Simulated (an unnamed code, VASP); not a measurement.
# Cross-check of LaS between VASP and the unnamed code

Aim: how closely do two programs agree when they are given the same cell, functional and k mesh?

Method: plane waves, with VASP 6.6.1 beside it; zone-centre phonons at LDA, in the unnamed code.

## (1) Set-up

The structure is cubic, space group Fm-3m (No. 225). Conventional cell: a = 5.766 Å, b = 5.766 Å, c = 5.766 Å, α = 90.00°, β = 90.00°, γ = 90.00°. Nearest to La lie 6 S at 2.88 Å. Nearest to S lie 6 La at 2.88 Å. Farther neighbours and most contacts between anions are not listed.

## (2) the unnamed code: zone-centre phonons, LDA

The unnamed code runs on its default PAW (the set named soft_2) files.

Second derivatives magnify differences that forces hide, and they need a tight electronic threshold.

input.yaml reads:

```yaml
crystal:
  lattice:
    - [0.0, 2.8832253057, 2.8832253057]
    - [2.8832253057, 0.0, 2.8832253057]
    - [2.8832253057, 2.8832253057, 0.0]
  atoms:
    - { symbol: La, position: [0.0, 0.0, 0.0] }
    - { symbol: S, position: [0.5, 0.5, 0.5] }
hamiltonian:
  xc: lda
  pseudopotentials: { kind: paw }
kpoints:
  mp_grid: { grid: [10, 10, 10] }
scf:
  occupations: { method: methfessel_paxton, width: 0.15 }
phonons:
  method: dfpt
  qpoints: [[0, 0, 0]]
```

Started as:

```
$ dft run input.yaml --threads 4 --pin off --max-ram 9216MiB --backend cpu --events-out ev --progress --plain --runs-dir out
```

Numbers of over 12 decimals in the logs are rounded to 6 here.

The program printed:

```text
Engine: dft, x86_64-unknown-linux-gnu
Pseudopotentials: kind: paw
Pseudopotential: La, paw, valence charge 11, recommended cutoff 420 eV (normal), La.paw
Pseudopotential: S, paw, valence charge 6, recommended cutoff 420 eV (normal), S.paw
Functional definition: SPW92
  exchange = slater_x
  correlation = pw_c
Crystal: 2 atoms, lattice volume = 47.936 Å³
Basis set: ecut = 420 eV, 941 PW (Γ), exchange–correlation on 60×60×60 points (8 copies of the dense FFT grid, shifted against one another)
Bands: 13, of which v1, the nominal top of the filled ones, is band 9 counted from 1 (8 counted from 0)
Symmetry: 48 space group operations
k-points: 102 of 1000 (irreducible under 8 space group operations, time reversal used)
Non-local potential: La, projectors of the file, l = 0: 3, l = 1: 2, l = 2: 2, l = 3: 3
Non-local potential: S, projectors of the file, l = 0: 2, l = 1: 2, l = 2: 2
PAW form: soft (Blöchl's): semilocal exchange-correlation on the pseudo side does not see the compensation charge
PAW frozen core: La, regenerated for the run's functional, and the local potential with it (the file was generated under x = pbe(κ = 0.804, μ = 0.219515), c = pbe(β = 0.066725))
PAW frozen core: S, regenerated for the run's functional, and the local potential with it (the file was generated under x = pbe(κ = 0.804, μ = 0.219515), c = pbe(β = 0.066725))
PAW one-centre angular grid: La, 590 points (default); XC on 64 Gauss nodes
PAW one-centre angular grid: S, 110 points (default); XC on 64 Gauss nodes
Initial density: superposition of atomic densities (neutral atoms: chi_scale 0, normalization atom), corrected by the library's trained network
Initial wavefunctions: pseudopotential atomic-orbital guess
Functional: x = slater, c = lda
SCF iter   1: F=—  HF=-6950.228190 eV  |F-HF|=—  |Δ(HF+E_count)|=         —  Δρ=5.06e-3  dr2=1.08e-2  ethr=1.77e-3  ⟨swp⟩=4.5  Hψ=6671  notcnv=0
preconditioner: auto → Kerker (q_TF=auto, 2.295 Å⁻¹)  [metal: Δε(μ)=0.098 eV  Ē_g=11.609 eV  σ=0.150 eV  W_gap=0.46  n_scr=14 (ndim 8)  ℏωp=20.8 eV  f_vac=0.000  D(μ)=1.05/eV (n_scr^D=8)]
SCF iter   2: F=—  HF=-6950.224710 eV  |F-HF|=—  |Δ(HF+E_count)|=   3.48e-3  S|Δr|=    0.00e0  Δρ=2.51e-3  dr2=2.25e-3  ethr=6.36e-5  ⟨swp⟩=2.0  Hψ=3420  notcnv=0  defer=12
SCF iter   3: F=—  HF=-6950.224175 eV  |F-HF|=—  |Δ(HF+E_count)|=   5.35e-4  S|Δr|=    0.00e0  Δρ=5.82e-4  dr2=1.34e-4  ethr=1.32e-5  ⟨swp⟩=2.2  Hψ=1740  notcnv=0  defer=12
SCF iter   4: F=—  HF=-6950.224148 eV  |F-HF|=—  |Δ(HF+E_count)|=   2.77e-5  S|Δr|=    0.00e0  Δρ=8.13e-5  dr2=3.09e-6  ethr=7.91e-7  ⟨swp⟩=2.0  Hψ=1794  notcnv=0  defer=12
SCF iter   5: F=—  HF=-6950.224148 eV  |F-HF|=—  |Δ(HF+E_count)|=   3.39e-7  S|Δr|=    0.00e0  Δρ=2.15e-5  dr2=2.46e-7  ethr=1.82e-8  ⟨swp⟩=2.1  Hψ=1760  notcnv=0  defer=12
SCF iter   6: F=—  HF=-6950.224148 eV  |F-HF|=—  |Δ(HF+E_count)|=   4.84e-7  S|Δr|=    0.00e0  Δρ=4.46e-6  dr2=1.07e-8  ethr=1.45e-9  ⟨swp⟩=1.0  Hψ=1314  notcnv=0  defer=12
SCF iter   7: F=—  HF=-6950.224148 eV  |F-HF|=—  |Δ(HF+E_count)|=   1.52e-9  S|Δr|=    0.00e0  Δρ=7.27e-7  dr2=3.38e-10  ethr=6.27e-11  ⟨swp⟩=2.5  Hψ=2202  notcnv=0  defer=12
SCF iter   8: F=—  HF=-6950.224148 eV  |F-HF|=—  |Δ(HF+E_count)|=  2.55e-11  S|Δr|=    0.00e0  Δρ=2.10e-7  dr2=1.33e-11  ethr=1.99e-12  ⟨swp⟩=2.0  Hψ=1779  notcnv=0  defer=12
SCF iter   9: F=-6950.224148 eV  HF=-6950.224148 eV  |F-HF|=2.73e-12  |Δ(HF+E_count)|=  9.09e-13  S|Δr|=    0.00e0  Δρ=1.87e-8  dr2=7.33e-14  ethr=1.00e-12  ⟨swp⟩=5.5  Hψ=5285  notcnv=0
SCF 1 converged in 9 iterations: F = -6950.224148 eV  dr2 = 7.33e-14
  greatest PAW one-centre occupation: 0.972 electrons in one spin orbital (limit 2), on the La atom at site 0 (counted from 0), in its partial waves of l = 0
DFPT response loops at Γ: preconditioner auto → Kerker (q_TF=auto, 2.295 Å⁻¹) (partly filled bands, converged f_vac=0.000); β = 1.00, the filter's whole step (`scf.mixing.beta` (0.50) is not read by the response loops under this deck's `scf.mixing.preconditioner`; to damp them name `kerker` or `kerker_dos`, under which they read `scf.mixing.beta`, and type it under 1.00, their step now; both keys bind the ground state too); Broyden in place of MSR1
SCF converged after 9 iterations
Stability not checked: this state was not tested for a lower state beside it, because cold or Methfessel-Paxton smearing, or corrected tetrahedra, fill the levels in a way that the test cannot read (fill_not_monotonic; see scf.lower_state_search)
Free energy (F): -6950.224148 eV
Harris-Foulkes:  -6950.224148 eV  (|F-HF|=2.73e-12)
Internal energy: -6950.225776 eV  (E = F + TS)
E sigma→0 (E₀):  -6950.224555 eV
Entropy (-TS):   0.001628 eV (0.814 meV/atom)
Fermi energy:    12.032720 eV
--- Per-component energies (eV) ---
  E_band       = -14.225644
  E_kinetic    = 303.259929
  E_local      = -373.968114  (includes V_loc(G=0)·N_el)
  E_nonlocal   = 129.623767
  E_hartree    = 119.258388
  E_xc         = -236.821394
  E_vxc        = -238.041845  (∫ρ·V_xc dr)
  E_paw        = -5813.703380  (= ΣΔE_a)
  E_vpaw       = -73.616158  (= ΣTr[D̂ρ^β])
  E_aug_tail   = 0.000001  (compensation charges beyond the density's cutoff)
  E_ewald      = -1078.350886
  E_core_change = 0.475914  (= ΣΔE_core)
  E_smearing   = 0.001628  (= −TS)
  E_closure    = 0.000000  (closes the sum)
  Σ components = -6950.224148   (vs F -6950.224148, Δ=0.00e0)
--- Band table (eV; the first three rows and the last of 102) ---
  k-point 0: bands = [... 5 lower, 8.8233, 8.8233, 8.8233, 12.1912, 12.1912, 12.1912, 13.2320, 13.2320]
  k-point 1: bands = [... 5 lower, 8.4633, 8.5972, 8.5972, 12.1381, 12.3416, 12.3416, 13.4666, 13.4666]
  k-point 2: bands = [... 5 lower, 7.6957, 8.1164, 8.1164, 12.1706, 12.7357, 12.7357, 13.7807, 13.7807]
  k-point 101: bands = [... 5 lower, 7.3981, 8.4138, 8.4188, 11.8358, 13.0565, 13.8394, 13.8819, 13.9217]
--- Phonons (Γ-DFPT): 2 representative perturbations + reference, on 102 of 1000 k-points (Σ response iterations 6) ---
  k mesh reduced under 8 symmetry operations, with k and −k counted as one. Each operation leaves every solved perturbation unchanged. A smaller set is not used because it would not reduce the number of displacements times k-points to solve
  ASR residual: 2.020e-6 → 0.000e0 eV/Å²; symmetrization residual: 4.833e-7 eV/Å²
  ASR residual per site (eV/Å²): 2.02e-6 1.90e-6
  Γ frequencies (cm⁻¹): 0.00 0.00 0.00 275.69 275.69 275.69
  non-analytic LO–TO correction: not included (Born effective charges unavailable; polar crystals: no LO–TO splitting at Γ)
--- Phonons (arbitrary-q DFPT): 1 explicit q-point ---
  q = [0, 0, 0] (of the zone-centre solve; hermiticity 1.33e-7, symmetrization 1.67e-14): 0.00 0.00 0.00 275.69 275.69 275.69
  sum rule: each row above includes the acoustic sum rule's correction from the zone centre's row sums; it moved no ω² by more than (0.13 cm⁻¹)²
```

Wall time 3 s (4 threads of Intel Xeon 6975P-C (Granite Rapids), shared host); peak memory 0.61 GiB; 10 s of CPU time.

In the SCF lines HF is the Harris–Foulkes energy and dr2 the Hartree energy of the density residual, in eV; the loop may stop once dr2 is under the threshold and the program's other checks hold. Hψ counts applications of the Hamiltonian.

(Part 1 of 2 ends here.)

[Lines on the potential files, build, host, timing and source positions are cut from VASP's logs without a mark.]

[Logs are printed without paths, hosts, clocks, repeated set-up lines and the standing remarks that a program may print on its own settings, such as how far it seeks lower states.]

[Hosts, paths, dates, database ids (printed as entryN), source tags and the programs' standing remarks are cut or masked in the printed files.]
